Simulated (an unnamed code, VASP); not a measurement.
# SnTe in two plane-wave programs, part 2 of 2

Aim: how closely do two programs agree when they are given the same cell, functional and k mesh? The cell is taken from a series of runs on this material, whose earlier steps may have relaxed, scaled, displaced or heated it; both programs get it as it stands.

VASP 6.6.1 and the unnamed code.

So far. Step 5 (unnamed code: single point, PBEsol, pair 2): The run ends at a pressure of 0.00 GPa.

## 6. VASP: single point, PBEsol, pair 2

Level of this step: PBEsol; plane waves and PAW (Sn_d, Te) (VASP).

The same cell, functional, mesh and smearing now go to VASP, with its own data sets.

The input, INCAR:

```
SYSTEM = SnTe
PREC = Accurate
ENCUT = 500
EDIFF = 1E-06
NELM = 120
ISMEAR = 1
SIGMA = 0.2
LREAL = .FALSE.
ALGO = Normal
GGA = PS
NBANDS = 49
LORBIT = 11
LWAVE = .FALSE.
LCHARG = .FALSE.
ISIF = 2
LASPH = .TRUE.
GGA_COMPAT = .FALSE.
KPAR = 2
```

The input, POSCAR:

```
SnTe
1.0
    0.0000000000      0.0000000000     -7.0833920494
    7.0833920494      0.0000000000      0.0000000000
    3.5416960247     -7.0833920494     -3.5416960247
Sn Te
4 4
Direct
    0.7500000000      0.2500000000      0.5000000000
    0.2500000000      0.7500000000      0.5000000000
    0.5000000000      0.5000000000      0.0000000000
    0.0000000000      0.0000000000      0.0000000000
    0.3750000000      0.3750000000      0.7500000000
    0.8750000000      0.8750000000      0.7500000000
    0.1250000000      0.6250000000      0.2500000000
    0.6250000000      0.1250000000      0.2500000000
```

The input, KPOINTS:

```
Automatic mesh
0
Gamma
6 6 6
0 0 0
```

Potentials, in the order of the species: Sn_d and Te (PBE family, release 64).

Started as:

```sh
mpirun -np 2 vasp_std
```

Numbers of over 12 decimals in the logs are rounded to 6 here.

The program printed:

```text
[banner, memory and clock lines left out]
running    2 mpi-ranks, on    1 nodes
[...]
[... a notice as in an earlier step ...]

 LDA part: xc-table for (Slater+PW92), standard interpolation
 POSCAR, INCAR and KPOINTS ok, starting setup
[...]
entering main loop
       N       E                     dE             d eps       ncg     rms          rms(c)
DAV:   1     0.724225093319E+03    0.72423E+03   -0.34519E+04  2956   0.167E+03
DAV:   2     0.810546472627E+02   -0.64317E+03   -0.62497E+03  3012   0.437E+02
DAV:   3    -0.234198873458E+02   -0.10447E+03   -0.99437E+02  3525   0.174E+02
DAV:   4    -0.306967095328E+02   -0.72768E+01   -0.71055E+01  3384   0.443E+01
[...]
DAV:  13    -0.305007303782E+02   -0.32048E-05   -0.71354E-06  2943   0.105E-02    0.206E-02
DAV:  14    -0.305007336944E+02   -0.33163E-05   -0.62406E-06  2899   0.814E-03    0.179E-02
DAV:  15    -0.305007333509E+02    0.34350E-06   -0.77988E-07  2041   0.388E-03
   1 F= -.30500733E+02 E0= -.30503352E+02  d E =0.785603E-02
```

OUTCAR, selected parts (step 6):

```text
  Total       -0.0170890     -0.0004489     -0.0170890      0.0000000      0.0000000      0.0000000
  in kB       -0.0770376     -0.0020236     -0.0770376      0.0000000      0.0000000      0.0000000
  external PRESSURE =      -0.0520329 kB  Pullay stress =       0.0000000 kB

 POSITION                                       TOTAL-FORCE (eV/Angst)
 -----------------------------------------------------------------------------------
      3.54170     -3.54170     -7.08339        -0.000000      0.000000     -0.000000
      7.08339     -3.54170     -3.54170        -0.000000     -0.000000     -0.000000
      3.54170      0.00000     -3.54170        -0.000000     -0.000000     -0.000000
      0.00000      0.00000      0.00000        -0.000000     -0.000000     -0.000000
      5.31254     -5.31254     -5.31254         0.000000      0.000000     -0.000000
      8.85424     -5.31254     -8.85424         0.000000      0.000000     -0.000000
      5.31254     -1.77085     -1.77085         0.000000      0.000000      0.000000
      1.77085     -1.77085     -5.31254        -0.000000      0.000000      0.000000
 -----------------------------------------------------------------------------------
    total drift:                                0.000007      0.000005     -0.000007

  FREE ENERGIE OF THE ION-ELECTRON SYSTEM (eV)
  ---------------------------------------------------
  free  energy   TOTEN  =       -30.5007333509 eV

  energy  without entropy=      -30.5085893800  energy(sigma->0) =      -30.50335203

[... 3 further parts left out ...]
[key lines of the parts left out:]
E-fermi :   3.5688
```

The run ends at a pressure of -0.01 GPa.

## 7. Differences

What differs besides the data sets and the points named for the pairs above, as far as they apply: the data sets hold 120 valence electrons in the unnamed code (on its PAW soft_1 files) and 80 in VASP. Total energies have different zeros and are not compared.

Compared:

```csv
quantity,unnamed code,VASP,difference
pressure (GPa),0.00,-0.01,0.00
```

## 8. The unnamed code: single point, PBEsol, pair 3

With cell and atoms fixed, the geometry can't cause a difference; cores, projectors, grids and the points listed under the comparison can.

The cell is taken from a series of runs on this material, whose earlier steps may have relaxed, scaled, displaced or heated it; both programs get it as it stands.

The input, input.yaml:

```yaml
crystal:
  lattice:
    - [0.0, 0.0, -7.0833920494]
    - [7.0833920494, 0.0, 0.0]
    - [3.5416960247, -7.0833920494, -3.5416960247]
  atoms:
    - { symbol: Sn, position: [0.7515619249, 0.2515619249, 0.5] }
    - { symbol: Sn, position: [0.2484380751, 0.7484380751, 0.5] }
    - { symbol: Sn, position: [0.5015619249, 0.4984380751, 0.0] }
    - { symbol: Sn, position: [-0.0015619249, 0.0015619249, 0.0] }
    - { symbol: Te, position: [0.375, 0.375, 0.75] }
    - { symbol: Te, position: [0.875, 0.875, 0.75] }
    - { symbol: Te, position: [0.127823506, 0.627823506, 0.244352988] }
    - { symbol: Te, position: [0.622176494, 0.122176494, 0.255647012] }
kpoints:
  mp_grid: { grid: [6, 6, 6] }
hamiltonian:
  xc: pbesol
  pseudopotentials: { kind: paw, paw: { folder: soft_1 }, xc_functional: pbe }
scf:
  occupations: { method: methfessel_paxton, width: 0.2 }
output:
  forces: true
  stress: true
  eigenvalues: true
```

Started as:

```sh
dft run input.yaml --threads 4 --pin off --max-ram 10240MiB --backend cpu --events-out ev --progress --plain --runs-dir out
```

The program printed:

```text
[...]
Crystal: 8 atoms, lattice volume = 355.405 Å³
Basis set: ecut = 420 eV, 7019 PW (Γ), exchange–correlation on 96×96×120 points (8 copies of the dense FFT grid, shifted against one another)
Bands: 72, of which v1, the nominal top of the filled ones, is band 60 counted from 1 (59 counted from 0)
Symmetry: 8 space group operations
[...]
k-points: 30 of 216 (time reversal used)
[...]
k-point 0: bands = [... 56 lower, 3.4150, 4.7472, 5.4369, 5.5830, 5.5830, 6.4329, 6.4371, 6.4371, ... 8 higher]
  k-point 1: bands = [... 56 lower, 3.6495, 4.7482, 5.3525, 5.3525, 5.4837, 6.2711, 6.2773, 6.2795, ... 8 higher]
  k-point 2: bands = [... 56 lower, 4.1414, 4.7270, 4.9410, 4.9410, 5.5693, 5.6712, 5.6843, 5.9598, ... 8 higher]
  k-point 29: bands = [... 56 lower, 3.7898, 3.7899, 4.3344, 4.3349, 7.1912, 7.2222, 7.2346, 7.2780, ... 8 higher]
[key lines of the parts left out:]
SCF converged after 10 iterations
Free energy (F): -51405.176755 eV
Fermi energy:    5.500002 eV
P = ⅓ Tr σ = -0.0098 GPa (-0.098 kbar)
```

The job ended after 8.7 s (4 threads of Intel Xeon 6975P-C (Granite Rapids), shared host; peak memory 1.1 GiB).

The run ends at a pressure of -0.01 GPa, with forces up to 0.023 eV/Å.

## 9. VASP: single point, PBEsol, pair 3

The same cell, functional, mesh and smearing now go to VASP, with its own data sets.

INCAR is that of step 6.

The input, POSCAR:

```
SnTe
1.0
    0.0000000000      0.0000000000     -7.0833920494
    7.0833920494      0.0000000000      0.0000000000
    3.5416960247     -7.0833920494     -3.5416960247
Sn Te
4 4
Direct
    0.7515619249      0.2515619249      0.5000000000
    0.2484380751      0.7484380751      0.5000000000
    0.5015619249      0.4984380751      0.0000000000
    0.9984380751      0.0015619249      0.0000000000
    0.3750000000      0.3750000000      0.7500000000
    0.8750000000      0.8750000000      0.7500000000
    0.1278235060      0.6278235060      0.2443529880
    0.6221764940      0.1221764940      0.2556470120
```

KPOINTS is that of step 6.

Started as:

```sh
mpirun -np 2 vasp_std
```

The program printed:

```text
[... set-up lines as in an earlier step ...]
 entering main loop
       N       E                     dE             d eps       ncg     rms          rms(c)
DAV:   1     0.724388618287E+03    0.72439E+03   -0.34503E+04  2948   0.167E+03
DAV:   2     0.820456037690E+02   -0.64234E+03   -0.62413E+03  2996   0.436E+02
DAV:   3    -0.236192385104E+02   -0.10566E+03   -0.10050E+03  3540   0.174E+02
DAV:   4    -0.306974177459E+02   -0.70782E+01   -0.69255E+01  3394   0.441E+01
[...]
DAV:  13    -0.305019149649E+02   -0.32283E-05   -0.61199E-06  2879   0.114E-02    0.261E-02
DAV:  14    -0.305019180580E+02   -0.30931E-05   -0.46933E-06  2750   0.716E-03    0.130E-02
DAV:  15    -0.305019181840E+02   -0.12605E-06   -0.76543E-07  2044   0.366E-03
   1 F= -.30501918E+02 E0= -.30504537E+02  d E =0.785735E-02
```

From OUTCAR (step 9):

```text
  Total       -0.0361702     -0.0120855     -0.0361702      0.0000000      0.0000000      0.0000000
  in kB       -0.1630562     -0.0544819     -0.1630562      0.0000000      0.0000000      0.0000000
  external PRESSURE =      -0.1268648 kB  Pullay stress =       0.0000000 kB

 POSITION                                       TOTAL-FORCE (eV/Angst)
 -----------------------------------------------------------------------------------
      3.55276     -3.54170     -7.09446         0.006715     -0.000669     -0.006715
      7.07233     -3.54170     -3.53063        -0.006715     -0.000669      0.006715
      3.53063      0.00000     -3.55276        -0.006715      0.000669     -0.006715
      0.01106      0.00000     -7.07233         0.006715      0.000669      0.006715
      5.31254     -5.31254     -5.31254         0.000000      0.000000      0.000000
      8.85424     -5.31254     -8.85424         0.000000      0.000000     -0.000000
      5.31254     -1.73085     -1.77085        -0.000000      0.021958      0.000000
      1.77085     -1.81085     -5.31254         0.000000     -0.021958     -0.000000
 -----------------------------------------------------------------------------------
    total drift:                                0.000003      0.000002     -0.000003

  FREE ENERGIE OF THE ION-ELECTRON SYSTEM (eV)
  ---------------------------------------------------
  free  energy   TOTEN  =       -30.5019181840 eV

  energy  without entropy=      -30.5097755367  energy(sigma->0) =      -30.50453730

[... 2 parts as in an earlier step ...]

[... 1 further part left out ...]
[key lines of the parts left out:]
E-fermi :   3.5669
```

The run ends at a pressure of -0.01 GPa, with forces up to 0.022 eV/Å.

## 10. Differences

What differs besides the data sets and the points named for the pairs above, as far as they apply: the data sets hold 120 valence electrons in the unnamed code (on its PAW soft_1 files) and 80 in VASP. Total energies have different zeros and are not compared.

Both answers:

```csv
quantity,unnamed code,VASP,difference
pressure (GPa),-0.01,-0.01,0.00
```

## 11. Summary of results

```json
{"r.m.s. force difference (single point, PBEsol, pair 1)": "6.0 meV/Å", "difference in pressure (single point, PBEsol, pair 2)": "3.7e-4 GPa", "difference in pressure (single point, PBEsol, pair 3)": "0.0029 GPa"}
```

**Reading.** The r.m.s. force difference is 6.0 meV/Å (single point, PBEsol, pair 1), within the 12 meV/Å picked in this series as the mark of a large difference. The data sets hold unlike numbers of valence electrons (60 in the unnamed code and 40 in VASP and 120 in the unnamed code and 80 in VASP), so part of the differences may come from the potentials. 2 further pairs of this series are not shown here. How closely two codes agree says nothing of how well the functional describes the real material.

[Lines on the potential files, build, host, timing and source positions are cut from VASP's logs without a mark.]

[Logs are printed without paths, hosts, clocks, repeated set-up lines and the standing remarks that a program may print on its own settings, such as how far it seeks lower states.]

[Hosts, paths, dates, database ids (printed as entryN), source tags and the programs' standing remarks are cut or masked in the printed files.]

[VASP runs that did not converge can be left out without a line of their own.]
